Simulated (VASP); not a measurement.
# Ga2CoO4: energy above the fitted minimum against volume, fitted and tested on a withheld row

System: Ga2CoO4, 4 Ga, 2 Co and 8 O in the cell, space group Fd-3m. From the study “Ga2CoO4: structure and properties in VASP”.

Method: Birch-Murnaghan fit, r2SCAN; plane waves and PAW (VASP 6.6.1). Semilocal functionals usually underestimate gaps. Spin-orbit coupling is left out; it would split some degenerate bands. Only the typed magnetic starts were tried, so the magnetic ground state may differ and with it the other results. No search among competing phases was made, and a listed structure need not be the one stable at ambient conditions. All values are for a static lattice at zero temperature.

Results; the value marked ? is withheld:

```csv
volume (Å³/atom),energy above the fitted minimum (eV/atom)
9.7842,?
9.9924,0.01199
10.201,0.00301
10.409,0.00001
10.617,0.00238
10.825,0.00955
11.033,0.02108
```

Q: What energy above the fitted minimum should the row at volume = 9.7842 Å³/atom hold? Fit a suitable law to the other rows.

**Law.** Energy against volume follows the Birch–Murnaghan form, which is a polynomial in the Eulerian strain: third order, a cubic in t = (V/10.409)^(−2/3) − 1. In symbols, E = c0 + c1 t + c2 t² + c3 t³, with energy above the fitted minimum in eV/atom.

**Fit.** Least squares on 6 rows gives c0 = 1.3831e-5, c1 = 0.0168261, c2 = 15.0519 and c3 = 1.98102.

```csv
volume (Å³/atom),t,computed,fit,computed − fit
9.9924,0.027605,0.01199,0.011990,0.000000
10.201,0.013548,0.00301,0.003009,0.000001
10.409,0,0.00001,0.000014,-0.000004
10.617,-0.013104,0.00238,0.002373,0.000007
10.825,-0.025787,0.00955,0.009555,-0.000005
11.033,-0.03807,0.02108,0.021079,0.000001
```

The slope vanishes at t = -5.59e-4, so the minimum lies at V = 10.409 × (1 + t)^(−3/2) = 10.42 Å³/atom. There B = V d²E/dV² = (4/9)(1 + t)² (d²E/dt²) / V = 205 GPa.

**Prediction.** At volume = 9.7842 Å³/atom, t = 0.042131, so the law predicts 0.027589 eV/atom. The computed value is 0.02766 eV/atom, 0.000071 above the prediction. The row lies beyond the fitted rows, so this is an extrapolation. The miss is 19 times the rms residual of the fit, 0.000004.

Measured cost of this study's runs, whether or not they are used above (VASP, r2SCAN, spin-polarised, Ga2CoO4, 14 atoms, cutoff 520 eV), all on 8 MPI ranks of Intel Xeon 6975P-C (Granite Rapids), shared host:

| run | k-mesh | runs | wall time |
| --- | --- | --- | --- |
| cell relaxation | 6×6×6 | 1 | 6.4 min |
| SCF | 6×6×6 | 8 | 2.9 to 4.2 min each |
| SCF and bands | 6×6×6 | 1 | 14 min |
| SCF and DOS | 8×8×8 | 1 | 7.2 min |
| SCF and field gradients | 6×6×6 | 1 | 3.6 min |

[Lines on the potential files, build, host, timing and source positions are cut from VASP's logs without a mark.]

[Logs are printed without paths, hosts, clocks, repeated set-up lines and the standing remarks that a program may print on its own settings, such as how far it seeks lower states.]

[Hosts, paths, dates, database ids (printed as entryN), source tags and the programs' standing remarks are cut or masked in the printed files.]

[A measured line is paired with the nearest computed mode of its activity, which favours agreement.]

[In band tables of VASP the shares of atoms and orbitals are scaled to a sum of 1 inside the atoms' spheres.]
